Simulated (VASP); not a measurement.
# SrMg (Pm-3m) in VASP: a series of runs, part 2 of 2

VASP 6.6.1.

## 3. Single point, PBEsol+D3(BJ)

This run uses another cell than the first one, of 39.00 Å³/atom, 1.019 times its volume.

The input, INCAR:

```
SYSTEM = SrMg
PREC = Accurate ; ENCUT = 520
EDIFF = 1E-6 ; ISMEAR = -1
SIGMA = 0.1 ; LREAL = .False.
LASPH = .True. ; NELM = 100
ALGO = Normal ; ISIF = 2
LWAVE = .False. ; LCHARG = .True.
GGA = PS ; IVDW = 12
LELF = .True. ; LVHAR = .True.
NBANDS = 13
```

The input, KPOINTS:

```
regular mesh
0
Gamma
  7 7 7
  0 0 0
```

The input, POSCAR:

```
SrMg
1.0
    4.2725019628      0.0000000000      0.0000000000
    0.0000000000      4.2725019628      0.0000000000
    0.0000000000      0.0000000000      4.2725019628
Sr Mg
1 1
Direct
    0.5000000000      0.5000000000      0.5000000000
    0.0000000000      0.0000000000      0.0000000000
```

Potentials or basis: VASP PAW PBE potentials, release 64 (Sr_sv, Mg).

Command:

```bash
$ cat potpaw_PBE.64/Sr_sv/POTCAR potpaw_PBE.64/Mg/POTCAR > POTCAR
$ mpirun -np 1 vasp_std > vasp.out
```

OUTCAR:

```text
SYSTEM = SrMg
   PREC = Accurate
   ENCUT = 520
   EDIFF = 1E-6
   ISMEAR = -1
   LREAL = .False.
   LASPH = .True.
   NELM = 100
   ISIF = 2
   GGA = PS
   IVDW = 12
 IVDW          = 12

 ion  position               nearest neighbor table
   1  0.500  0.500  0.500-   2 3.70   2 3.70   2 3.70   2 3.70   2 3.70   2 3.70   2 3.70   2 3.70

   2  0.000  0.000  0.000-   1 3.70   1 3.70   1 3.70   1 3.70   1 3.70   1 3.70   1 3.70   1 3.70

  LATTYP: Found a simple cubic cell.
 ALAT       =     4.2725019628

  Lattice vectors:

 A1 = (   4.2725019628,   0.0000000000,   0.0000000000)
 A2 = (   0.0000000000,   4.2725019628,   0.0000000000)
 A3 = (   0.0000000000,   0.0000000000,   4.2725019628)

Analysis of symmetry for initial positions (statically):
=====================================================================
 Subroutine PRICEL returns:
 Original cell was already a primitive cell.

 Routine SETGRP: Setting up the symmetry group for a
 simple cubic supercell.

 Subroutine GETGRP returns: Found 48 space group operations
 (whereof 48 operations were pure point group operations)
 out of a pool of 48 trial point group operations.

The static configuration has the point symmetry O_h .

Analysis of symmetry for dynamics (positions and initial velocities):
=====================================================================
 Subroutine PRICEL returns:
 Original cell was already a primitive cell.

 Routine SETGRP: Setting up the symmetry group for a
 simple cubic supercell.

 Subroutine GETGRP returns: Found 48 space group operations
 (whereof 48 operations were pure point group operations)
 out of a pool of 48 trial point group operations.

The dynamic configuration has the point symmetry O_h .

 Subroutine INISYM returns: Found 48 space group operations
 (whereof 48 operations are pure point group operations),
 and found     1 'primitive' translations

----------------------------------------------------------------------------------------

                                     Primitive cell

  volume of cell :      77.9914

  direct lattice vectors                    reciprocal lattice vectors
     4.272501963  0.000000000  0.000000000     0.234054895  0.000000000  0.000000000
     0.000000000  4.272501963  0.000000000     0.000000000  0.234054895  0.000000000
     0.000000000  0.000000000  4.272501963     0.000000000  0.000000000  0.234054895

  length of vectors
     4.272501963  4.272501963  4.272501963     0.234054895  0.234054895  0.234054895

  position of ions in fractional coordinates (direct lattice)
     0.500000000  0.500000000  0.500000000
     0.000000000  0.000000000  0.000000000

  ion indices of the primitive-cell ions
   primitive index   ion index
                 1           1
                 2           2

----------------------------------------------------------------------------------------

 KPOINTS: regular mesh

Automatic generation of k-mesh.
 Grid dimensions read from file:
 generate k-points for:    7    7    7

 Generating k-lattice:

  Cartesian coordinates                     Fractional coordinates (reciprocal lattice)
     0.033436414  0.000000000  0.000000000     0.142857143  0.000000000  0.000000000
     0.000000000  0.033436414  0.000000000     0.000000000  0.142857143  0.000000000
     0.000000000  0.000000000  0.033436414     0.000000000  0.000000000  0.142857143

  Length of vectors
     0.033436414  0.033436414  0.033436414

[... 33 lines left out ...]
   dimension x,y,z NGX =    32 NGY =   32 NGZ =   32
   dimension x,y,z NGXF=    64 NGYF=   64 NGZF=   64
   ions per type =               1   1
   NGX,Y,Z   is equivalent  to a cutoff of  12.45, 12.45, 12.45 a.u.
   NGXF,Y,Z  is equivalent  to a cutoff of  24.90, 24.90, 24.90 a.u.
 SYSTEM =  SrMg
   PREC   = accura    normal or accurate (medium, high low for compatibility)
   ISTART =      0    job   : 0-new  1-cont  2-samecut
   ICHARG =      2    charge: 1-file 2-atom 10-const
   ISPIN  =      1    spin polarized calculation?
   LNONCOLLINEAR =      F non collinear calculations
   LSORBIT =      F    spin-orbit coupling
   LASPH  =      T    aspherical Exc in radial PAW
   ENCUT  =  520.0 eV  38.22 Ry    6.18 a.u.   7.94  7.94  7.94*2*pi/ulx,y,z
   NELM   =    100;   NELMIN=  2; NELMDL= -5     # of ELM steps
   EDIFF  = 0.1E-05   stopping-criterion for ELM
   LREAL  =      F    real-space projection
   EDIFFG = 0.1E-04   stopping-criterion for IOM
   NSW    =      0    number of steps for IOM
   IBRION =     -1    ionic relax: 0-MD 1-quasi-New 2-CG
   NFREE  =      0    steps in history (QN), initial steepest desc. (CG)
   ISIF   =      2    stress and relaxation
   ISYM   =      2    0-nonsym 1-usesym 2-fastsym
   POTIM  = 0.5000    time-step for ionic-motion
   TEBEG  =    0.0;   TEEND  =   0.0 temperature during run
   PSTRESS=    0.0 pullay stress
   NELECT =      12.0000    total number of electrons
   NUPDOWN=      -1.0000    fix difference up-down
   EMIN   =  10.00;   EMAX   =-10.00  energy-range for DOS
   EFERMI =   0.00;   METHOD = LEGACY
   ISMEAR =    -1;   SIGMA  =   0.10  broadening in eV -4-tet -1-fermi 0-gaus
   EFERMI_NEDOS =   21; number of points for ismear=-14 and -15
   IALGO  =     38    algorithm
   IMIX   =      4    mixing-type and parameters
     AMIX     =   0.40;   BMIX     =  1.00
     AMIX_MAG =   1.60;   BMIX_MAG =  1.00
  volume/ion in A,a.u.               =      39.00       263.16
  Fermi-wavevector in a.u.,A,eV,Ry     =   0.877242  1.657748 10.470422  0.769554
  Thomas-Fermi vector in A             =   1.997164
   LORBIT       =      0    0 simple, 1 ext, 2 COOP (PROOUT), +10 PAW based schemes
   GGA     = PS    functional components
   LHFCALC =     F    Hartree Fock is set to
   AEXX    =    0.0000 exact exchange contribution
   IVDW    =    12    specifies the selected vdW correction
   LEPSILON=     F    determine dielectric tensor
   LRPA    =     F    only Hartree local field effects (RPA)
 non-spin polarized calculation
  energy-cutoff  :      520.00
  volume of cell :       77.99
 maximum number of plane-waves:      2116
 NGX is ok and might be reduce to    32
   NGX = 15   NGY = 15   NGZ = 15

 number of electron      12.0000000 magnetization

 Free energy of the ion-electron system (eV)
  ---------------------------------------------------
  ext. energy  EPLUGINS =         0.00000000
  ---------------------------------------------------
  free energy    TOTEN  =        -3.66635619 eV

  energy without entropy =       -3.60549215  energy(sigma->0) =       -3.63592417

 E-fermi :   1.5139     XC(G=0):  -7.8117

 val. band max:        1.5041482920   @ k =   0.4286   0.4286   0.0000
 cond. band min:       1.5333946765   @ k =   0.2857   0.2857   0.1429
 fundamental gap:      0.0292463845
 Fermi energy:         1.5138625525

 k-point     1 :       0.0000    0.0000    0.0000
  band No.  band energies     occupation
      1     -34.4832      2.00000
      2     -16.4517      2.00000
      3     -16.4517      2.00000
      4     -16.4517      2.00000
      5      -3.0812      2.00000
      6       2.4528      0.00017
      7       2.4528      0.00017
      8       5.0229      0.00000
      9       5.0229      0.00000
     10       5.0229      0.00000
     11       5.8867      0.00000
     12       5.8867      0.00000
     13       5.8867      0.00000
[... 290 lines left out ...]
  band No.  band energies     occupation
      1     -34.4696      2.00000
      2     -16.5333      2.00000
      3     -16.5326      2.00000
      4     -16.5326      2.00000
      5       0.5307      1.99989
      6       1.2061      1.91193
      7       1.2061      1.91193
      8       2.6490      0.00002
      9       3.9882      0.00000
     10       4.3169      0.00000
     11       4.3169      0.00000
     12       7.3382      0.00000
     13       7.3382      0.00000

------------------------ aborting loop because EDIFF is reached ----------------------------------------

 Edisp (eV)   -0.45946

 E8    (eV) :    -0.3324

  FORCE on cell =-STRESS in cart. coord.  units (eV):
  Direction    XX          YY          ZZ          XY          YZ          ZX
  --------------------------------------------------------------------------------------
  -------------------------------------------------------------------------------------
  Total      -1.29555    -1.29555    -1.29555     0.00000     0.00000     0.00000
  in kB     -26.61451   -26.61451   -26.61451     0.00000     0.00000     0.00000
  external pressure =      -26.61 kB  Pullay stress =        0.00 kB

 VOLUME and BASIS-vectors are now :
 -----------------------------------------------------------------------------
  energy-cutoff  :      520.00
  volume of cell :       77.99
      direct lattice vectors                 reciprocal lattice vectors
     4.272501963  0.000000000  0.000000000     0.234054895  0.000000000  0.000000000
     0.000000000  4.272501963  0.000000000     0.000000000  0.234054895  0.000000000
     0.000000000  0.000000000  4.272501963     0.000000000  0.000000000  0.234054895

 POSITION                                       TOTAL-FORCE (eV/Angst)
 -----------------------------------------------------------------------------------
      2.13625      2.13625      2.13625         0.000000      0.000000      0.000000
      0.00000      0.00000      0.00000         0.000000      0.000000      0.000000
 -----------------------------------------------------------------------------------
    total drift:                                0.000000     -0.000000     -0.000000

  FREE ENERGIE OF THE ION-ELECTRON SYSTEM (eV)
  ---------------------------------------------------
  free  energy   TOTEN  =        -4.1258202486 eV

  energy  without entropy=       -4.0649562113  energy(sigma->0) =       -4.09538823
```

OSZICAR:

```text
N       E                     dE             d eps       ncg     rms          rms(c)
DAV:   1     0.494765443903E+02    0.49477E+02   -0.55588E+03   520   0.753E+02
DAV:   2    -0.126993028831E+00   -0.49604E+02   -0.48478E+02   653   0.160E+02
DAV:   3    -0.361066330905E+01   -0.34837E+01   -0.34652E+01   946   0.327E+01
DAV:   4    -0.368613336525E+01   -0.75470E-01   -0.75416E-01   645   0.405E+00
DAV:   5    -0.368753368490E+01   -0.14003E-02   -0.14003E-02   780   0.475E-01    0.145E+01
DAV:   6    -0.367301177768E+01    0.14522E-01   -0.19101E-02   615   0.111E+00    0.792E+00
DAV:   7    -0.366680230691E+01    0.62095E-02   -0.27422E-02   610   0.135E+00    0.405E-01
DAV:   8    -0.366633248096E+01    0.46983E-03   -0.23997E-03   807   0.302E-01    0.122E-01
DAV:   9    -0.366634984944E+01   -0.17368E-04   -0.47597E-05   655   0.505E-02    0.253E-02
DAV:  10    -0.366635640802E+01   -0.65586E-05   -0.13089E-05   812   0.210E-02    0.210E-02
DAV:  11    -0.366635618537E+01    0.22264E-06   -0.29604E-07   435   0.446E-03
   1 F= -.41258202E+01 E0= -.40953882E+01  d E =-.608640E-01
```

stdout:

```text
POSCAR found type information on POSCAR SrMg
 POSCAR found :  2 types and       2 ions
 scaLAPACK will be used
 -----------------------------------------------------------------------------
|                                                                             |
|                                                                             |
|     You enforced a specific xc type in the INCAR file but a different       |
|     I HOPE YOU KNOW WHAT YOU ARE DOING!                                     |
|                                                                             |
 -----------------------------------------------------------------------------

 LDA part: xc-table for (Slater+PW92), standard interpolation
 POSCAR, INCAR and KPOINTS ok, starting setup
 FFT: planning ... GRIDC
 FFT: planning ... GRID_SOFT
 FFT: planning ... GRID
 WAVECAR not read
 entering main loop
```

It took 7 s on 1 thread of Intel Xeon 6975P-C (Granite Rapids), shared host; peak memory 0.19 GiB.

What came out:

```yaml
Free_energy: -4.1258 eV
Pressure: -2.7 GPa
Band_gap_on_the_k_mesh: none (metal or under the smearing width)
Dispersion_energy_per_atom: -0.230 eV
```

Levels at points of the mesh, in eV from the Fermi level:
```tsv
k point	band 2	band 3	band 4	band 5	band 6	band 7	band 8	band 9	band 10	band 11
(0.00, 0.00, 0.00)	-17.97	-17.97	-17.97	-4.60	0.94	0.94	3.51	3.51	3.51	4.37
```

Caveat: three body term missing; the PAW data sets were made with another functional, which shifts forces and pressure a little; pairwise dispersion overbinds metals, which lowers pressure and volume.
